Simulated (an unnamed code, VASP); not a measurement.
**Two plane-wave programs on Si**

```
Si
1.0
     0.00000    2.73488    2.73488
     2.73488    0.00000    2.73488
     2.73488    2.73488    0.00000
Si
2
Direct
  0.50219 0.49781 0.49342
  0.74781 0.75219 0.75658
```

Change from the starting cell: mode 4 frozen in at -0.024 Å and mode 5 at -0.012 Å (largest displacements).

Alike in both runs: task single point; functional PBE; k mesh 8 × 8 × 8; occupations gaussian, width 0.05 eV; no spin polarisation.

|  | VASP | unnamed code |
| --- | --- | --- |
| version | VASP 6.6.1 | unnamed code |
| potentials or method | VASP PAW PBE potentials, release 64 (Si), cutoff 520 eV | scalar-relativistic, plane waves, PAW |
| valence electrons in the cell | 8 | 8 |

```csv
,VASP,unnamed code,unnamed code less VASP
gap on the k mesh at the Fermi level (eV),0.37,0.37,-0.003
least direct gap on the mesh (eV),2.14,2.14,-0.005
pressure (GPa),0.0,0.1,+0.08
"traceless stress, the component that is largest in VASP (GPa)",-1.69,-1.70,-0.011
rms of the force components (eV/Å),0.404,0.405,+0.0009
```

Atom by atom the forces differ by 0.001 eV/Å (rms over components).

How long it took:

- unnamed code: 8.8 s of wall time on 1 thread of an Arm Neoverse N1, started by `dft run input.yaml --threads 1 --pin off --max-ram 2048MiB --backend cpu --events-out ev --progress --plain --runs-dir out`.

Each time is that of a single run on a shared host, so it is rough. A run may also have computed things that aren't shown. The unnamed code was a development build. These times show the scale of the cost.
